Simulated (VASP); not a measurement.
# ZrHg (P4/mmm) in VASP: a series of runs

The runs below take ZrHg through electric field gradients, with PBEsol.

Everything below comes from runs of VASP 6.6.1. Logs are shortened: lines on timing, memory, paths and dates and some standing lists are left out, and cuts for length are marked.

## (1) The cell of the first run

The structure is tetragonal, space group P4/mmm (No. 123). Conventional cell: a = 3.168 Å, b = 3.168 Å, c = 4.198 Å, α = 90.00°, β = 90.00°, γ = 90.00°. Within 4.0 Å of Zr (site symmetry 4/mmm) lie 8 Hg at 3.07 Å and 4 Zr at 3.17 Å. Within 4.0 Å of Hg (site symmetry 4/mmm) lie 8 Zr at 3.07 Å and 4 Hg at 3.17 Å.

## (2) Electric field gradients, PBEsol (21.06 Å³/atom)

INCAR reads:

```
PREC     = Accurate       # precision mode
ENCUT    = 520            # plane-wave cutoff, eV
EDIFF    = 1E-8           # SCF threshold, eV
ISMEAR   = -1             # smearing method
SIGMA    = 0.03           # smearing width, eV
LREAL    = F              # projectors in reciprocal space
LASPH    = T              # aspherical terms in the spheres
NELM     = 60             # most SCF steps
ALGO     = Normal         # electronic algorithm
ISIF     = 2              # what is computed and relaxed
LWAVE    = F              # write WAVECAR
LCHARG   = F              # write CHGCAR
GGA      = PS             # functional
LEFG     = T            
NBANDS   = 19             # bands
```

KPOINTS reads:

```
regular mesh
0
Gamma
  13 13 10
```

POSCAR reads:

```
ZrHg
1.0
    3.1678416670      0.0000000000      0.0000000000
    0.0000000000      3.1678416670      0.0000000000
    0.0000000000      0.0000000000      4.1976166989
Zr Hg
1 1
Direct
    0.5000000000      0.5000000000      0.5000000000
    0.0000000000      0.0000000000      0.0000000000
```

Potentials or basis: VASP PAW PBE potentials, release 64 (Zr_sv, Hg).

The run is started by

```
$ cat potpaw_PBE.64/Zr_sv/POTCAR potpaw_PBE.64/Hg/POTCAR > POTCAR
$ mpirun -np 1 vasp_std > vasp.out
```

OUTCAR:

```text
PREC = Accurate
   ENCUT = 520
   EDIFF = 1E-8
   ISMEAR = -1
   LREAL = F
   LASPH = T
   NELM = 60
   ISIF = 2
   GGA = PS

 ion  position               nearest neighbor table
   1  0.500  0.500  0.500-   2 3.07   2 3.07   2 3.07   2 3.07   2 3.07   2 3.07   2 3.07   2 3.07

   2  0.000  0.000  0.000-   1 3.07   1 3.07   1 3.07   1 3.07   1 3.07   1 3.07   1 3.07   1 3.07

  LATTYP: Found a simple tetragonal cell.
 ALAT       =     3.1678416670
 C/A-ratio  =     1.3250714967

  Lattice vectors:

 A1 = (   3.1678416670,   0.0000000000,   0.0000000000)
 A2 = (   0.0000000000,   3.1678416670,   0.0000000000)
 A3 = (   0.0000000000,   0.0000000000,   4.1976166989)

Analysis of symmetry for initial positions (statically):
=====================================================================
 Subroutine PRICEL returns:
 Original cell was already a primitive cell.

 Routine SETGRP: Setting up the symmetry group for a
 simple tetragonal supercell.

 Subroutine GETGRP returns: Found 16 space group operations
 (whereof 16 operations were pure point group operations)
 out of a pool of 16 trial point group operations.

The static configuration has the point symmetry D_4h.

Analysis of symmetry for dynamics (positions and initial velocities):
=====================================================================
 Subroutine PRICEL returns:
 Original cell was already a primitive cell.

 Routine SETGRP: Setting up the symmetry group for a
 simple tetragonal supercell.

 Subroutine GETGRP returns: Found 16 space group operations
 (whereof 16 operations were pure point group operations)
 out of a pool of 16 trial point group operations.

The dynamic configuration has the point symmetry D_4h.

 Subroutine INISYM returns: Found 16 space group operations
 (whereof 16 operations are pure point group operations),
 and found     1 'primitive' translations

----------------------------------------------------------------------------------------

                                     Primitive cell

  volume of cell :      42.1240

  direct lattice vectors                    reciprocal lattice vectors
     3.167841667  0.000000000  0.000000000     0.315672343  0.000000000  0.000000000
     0.000000000  3.167841667  0.000000000     0.000000000  0.315672343  0.000000000
     0.000000000  0.000000000  4.197616699     0.000000000  0.000000000  0.238230423

  length of vectors
     3.167841667  3.167841667  4.197616699     0.315672343  0.315672343  0.238230423

  position of ions in fractional coordinates (direct lattice)
     0.500000000  0.500000000  0.500000000
     0.000000000  0.000000000  0.000000000

  ion indices of the primitive-cell ions
   primitive index   ion index
                 1           1
                 2           2

----------------------------------------------------------------------------------------

 KPOINTS: regular mesh

Automatic generation of k-mesh.
 Grid dimensions read from file:
 generate k-points for:   13   13   10

 Generating k-lattice:

  Cartesian coordinates                     Fractional coordinates (reciprocal lattice)
     0.024282488  0.000000000  0.000000000     0.076923077  0.000000000  0.000000000
     0.000000000  0.024282488  0.000000000     0.000000000  0.076923077  0.000000000
     0.000000000  0.000000000  0.023823042     0.000000000  0.000000000  0.100000000

  Length of vectors
     0.024282488  0.024282488  0.023823042

  Shift w.r.t. Gamma in fractional coordinates (k-lattice)
     0.000000000  0.000000000  0.000000000

 Subroutine IBZKPT returns following result:
 ===========================================

 Found    168 irreducible k-points:

 Following reciprocal coordinates:
            Coordinates               Weight
  0.000000  0.000000  0.000000      1.000000
  0.076923  0.000000  0.000000      4.000000
  0.153846  0.000000  0.000000      4.000000
  0.230769  0.000000  0.000000      4.000000
  0.307692  0.000000  0.000000      4.000000
  0.384615  0.000000  0.000000      4.000000
[... 16 lines left out ...]
  0.307692  0.307692  0.000000      4.000000
  0.384615  0.307692  0.000000      8.000000
 [... further k-points ...]
   k-points           NKPTS =    168   k-points in BZ     NKDIM =    168   number of bands    NBANDS=     19
   number of dos      NEDOS =    301   number of ions     NIONS =      2
   total plane-waves  NPLWV =  18432
   dimension x,y,z NGX =    24 NGY =   24 NGZ =   32
   dimension x,y,z NGXF=    48 NGYF=   48 NGZF=   64
   ions per type =               1   1
   NGX,Y,Z   is equivalent  to a cutoff of  12.60, 12.60, 12.67 a.u.
   NGXF,Y,Z  is equivalent  to a cutoff of  25.19, 25.19, 25.35 a.u.
 SYSTEM =  unknown system
   PREC   = accura    normal or accurate (medium, high low for compatibility)
   ISTART =      0    job   : 0-new  1-cont  2-samecut
   ICHARG =      2    charge: 1-file 2-atom 10-const
   ISPIN  =      1    spin polarized calculation?
   LNONCOLLINEAR =      F non collinear calculations
   LSORBIT =      F    spin-orbit coupling
   LASPH  =      T    aspherical Exc in radial PAW
   ENCUT  =  520.0 eV  38.22 Ry    6.18 a.u.   5.89  5.89  7.80*2*pi/ulx,y,z
   NELM   =     60;   NELMIN=  2; NELMDL= -5     # of ELM steps
   EDIFF  = 0.1E-07   stopping-criterion for ELM
   LREAL  =      F    real-space projection
   EDIFFG = 0.1E-06   stopping-criterion for IOM
   NSW    =      0    number of steps for IOM
   IBRION =     -1    ionic relax: 0-MD 1-quasi-New 2-CG
   NFREE  =      0    steps in history (QN), initial steepest desc. (CG)
   ISIF   =      2    stress and relaxation
   ISYM   =      2    0-nonsym 1-usesym 2-fastsym
   POTIM  = 0.5000    time-step for ionic-motion
   TEBEG  =    0.0;   TEEND  =   0.0 temperature during run
   PSTRESS=    0.0 pullay stress
   NELECT =      24.0000    total number of electrons
   NUPDOWN=      -1.0000    fix difference up-down
   EMIN   =  10.00;   EMAX   =-10.00  energy-range for DOS
   EFERMI =   0.00;   METHOD = LEGACY
   ISMEAR =    -1;   SIGMA  =   0.03  broadening in eV -4-tet -1-fermi 0-gaus
   EFERMI_NEDOS =   21; number of points for ismear=-14 and -15
   IALGO  =     38    algorithm
   IMIX   =      4    mixing-type and parameters
     AMIX     =   0.40;   BMIX     =  1.00
     AMIX_MAG =   1.60;   BMIX_MAG =  1.00
  volume/ion in A,a.u.               =      21.06       142.13
  Fermi-wavevector in a.u.,A,eV,Ry     =   1.357173  2.564686 25.060838  1.841920
  Thomas-Fermi vector in A             =   2.484114
   LORBIT       =      0    0 simple, 1 ext, 2 COOP (PROOUT), +10 PAW based schemes
   GGA     = PS    functional components
   LHFCALC =     F    Hartree Fock is set to
   AEXX    =    0.0000 exact exchange contribution
   IVDW    =     0    specifies the selected vdW correction
   LEPSILON=     F    determine dielectric tensor
   LRPA    =     F    only Hartree local field effects (RPA)
 non-spin polarized calculation
  energy-cutoff  :      520.00
  volume of cell :       42.12
 maximum number of plane-waves:      1156
 NGX is ok and might be reduce to    24
   NGX = 11   NGY = 11   NGZ = 15

 number of electron      24.0000003 magnetization

 Free energy of the ion-electron system (eV)
  ---------------------------------------------------
  ext. energy  EPLUGINS =         0.00000000
  ---------------------------------------------------
  free energy    TOTEN  =       -10.24389509 eV

  energy without entropy =      -10.23708460  energy(sigma->0) =      -10.24048985

 E-fermi :   6.8574     XC(G=0): -11.7134

 val. band max:        6.8533480523   @ k =   0.3077   0.2308   0.2000
 cond. band min:       6.8601903908   @ k =   0.3077   0.1538   0.0000
 fundamental gap:      0.0068423385
 Fermi energy:         6.8574290287

 k-point     1 :       0.0000    0.0000    0.0000
  band No.  band energies     occupation
      1     -42.0302      2.00000
      2     -20.1940      2.00000
      3     -19.7446      2.00000
      4     -19.7446      2.00000
      5      -1.9150      2.00000
      6      -1.2809      2.00000
[... 11 lines left out ...]
     18      14.5629      0.00000
     19      15.2098      0.00000

 k-point     2 :       0.0769    0.0000    0.0000
  band No.  band energies     occupation
      1     -42.0271      2.00000
      2     -20.1906      2.00000
      3     -19.7798      2.00000
      4     -19.7417      2.00000
      5      -1.8034      2.00000
      6      -1.2345      2.00000
[... 476 lines left out ...]
 k-point    24 :       0.3846    0.3077    0.0000
  band No.  band energies     occupation
      1     -41.9469      2.00000
      2     -20.2042      2.00000
      3     -20.0952      2.00000
      4     -20.0803      2.00000
      5      -0.9751      2.00000
      6      -0.8038      2.00000
[... 11 lines left out ...]
     18      15.0453      0.00000
     19      16.2138      0.00000

 [... further k-points ...]
[... 5 lines left out ...]
  --------------------------------------------------------------------------------------
  -------------------------------------------------------------------------------------
  Total       -0.7433427     -0.7433427     -0.4639870      0.0000000      0.0000000      0.0000000
  in kB      -28.2728722    -28.2728722    -17.6476412      0.0000000      0.0000000      0.0000000
  external PRESSURE =     -24.7311285 kB  Pullay stress =       0.0000000 kB

 VOLUME and BASIS-vectors are now :
 -----------------------------------------------------------------------------
  energy-cutoff  :      520.00
  volume of cell :       42.12
      direct lattice vectors                 reciprocal lattice vectors
     3.167841667  0.000000000  0.000000000     0.315672343  0.000000000  0.000000000
     0.000000000  3.167841667  0.000000000     0.000000000  0.315672343  0.000000000
     0.000000000  0.000000000  4.197616699     0.000000000  0.000000000  0.238230423

 POSITION                                       TOTAL-FORCE (eV/Angst)
 -----------------------------------------------------------------------------------
      1.58392      1.58392      2.09881         0.000000      0.000000      0.000000
      0.00000      0.00000      0.00000         0.000000      0.000000      0.000000
 -----------------------------------------------------------------------------------
    total drift:                                0.000000      0.000000     -0.000000

  FREE ENERGIE OF THE ION-ELECTRON SYSTEM (eV)
  ---------------------------------------------------
  free  energy   TOTEN  =       -10.2438950876 eV

  energy  without entropy=      -10.2370846036  energy(sigma->0) =      -10.24048985

 Electric field gradients (V/A^2)
---------------------------------------------------------------------
 ion       V_xx      V_yy      V_zz      V_xy      V_xz      V_yz
---------------------------------------------------------------------
   1     -14.578   -14.578    29.155    -0.000    -0.000     0.000
   2     126.073   126.073  -252.146     0.000    -0.000    -0.000
---------------------------------------------------------------------

 Electric field gradients after diagonalization (V/A^2)
 (convention: |V_zz| > |V_xx| > |V_yy|)
----------------------------------------------------------------------
 ion       V_xx      V_yy      V_zz     asymmetry (V_yy - V_xx)/ V_zz
----------------------------------------------------------------------
   1     -14.578   -14.578    29.155       0.000
   2     126.073   126.073  -252.146       0.000
----------------------------------------------------------------------

           NMR quadrupolar parameters

 Cq : quadrupolar parameter    Cq=e*Q*V_zz/h
 eta: asymmetry parameters     (V_yy - V_xx)/ V_zz
 Q  : nuclear electric quadrupole moment in mb (millibarn)
----------------------------------------------------------------------
 ion       Cq(MHz)       eta       Q (mb)
----------------------------------------------------------------------
   1       0.070       0.000       1.000
   2      -0.610       0.000       1.000
----------------------------------------------------------------------
```

Run time: 36 s. Hardware: 1 thread of Intel Xeon 6975P-C (Granite Rapids), shared host; peak memory 0.26 GiB.

Results:

| Quantity | Value |
| --- | --- |
| Free energy | -10.2439 eV |
| Pressure | -2.5 GPa |
| Band gap on the k mesh | zero (bands 12 and 13 overlap by 1.34 eV) |
| Largest electric field gradient by atom | Zr +29.2; Hg -252.1 V/Å² |

Electric field gradients, principal values (V/Å²):
```tsv
atom	least	middle	greatest (by size)
1 Zr	-14.578	-14.578	29.155
2 Hg	126.073	126.073	-252.146
```

Caveat: without QUAD_EFG the Cq values of the log hold for a quadrupole moment of 1 mb, not for the nuclei; the PAW data sets were made with another functional, which shifts forces and pressure a little; spin-orbit coupling is left out, which moves the levels of the heavy elements.

(Part 1 of 2 ends here.)
